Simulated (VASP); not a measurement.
A run of VASP 6.6.1:

Contents of INCAR:

```
  GGA = CA
  PREC = Accurate
  ENCUT = 330
  EDIFF = 1E-8
  ALGO = Normal
  LREAL = False
  LASPH = True
  ISMEAR = 1
  SIGMA = 0.1
  ISYM = 0
  LWAVE = False
  LCHARG = False
  IBRION = 0
  SMASS = -2
  POTIM = 1
  NSW = 9
  NELMIN = 4
  KPAR = 2
```

The input KPOINTS:

```
Automatic mesh
0
Gamma
  7 7 7
  0 0 0
```

The input POSCAR:

```
Rb
1.0
    5.6050000000      0.0000000000      0.0000000000
    0.0000000000      5.6050000000      0.0000000000
    0.0000000000      0.0000000000      5.6050000000
Rb
2
Direct
   -0.0035682426      0.0000000000      0.0000000000
    0.5035682426      0.5000000000      0.5000000000

    0.0050000000   0.0000000000   0.0000000000
   -0.0050000000   0.0000000000   0.0000000000
```

Potentials or basis: VASP PAW LDA potentials, release 64 (Rb_sv).

The run is started by

```console
$ cat potpaw_LDA.64/Rb_sv/POTCAR > POTCAR
$ mpirun -np 2 vasp_std > vasp.out
```

Hardware: 2 MPI ranks on Intel(R) Xeon(R) Platinum 8259CL CPU @ 2.50GHz (Skylake/Cascade Lake), with other jobs on the host.

Q: How long does it take, and how much memory?

A: It took 3.3 min on 2 MPI ranks on Intel(R) Xeon(R) Platinum 8259CL CPU @ 2.50GHz (Skylake/Cascade Lake), on a shared host, peak memory 0.45 GiB a rank. Counts: scf iterations 49, k points 172, ion steps 9.
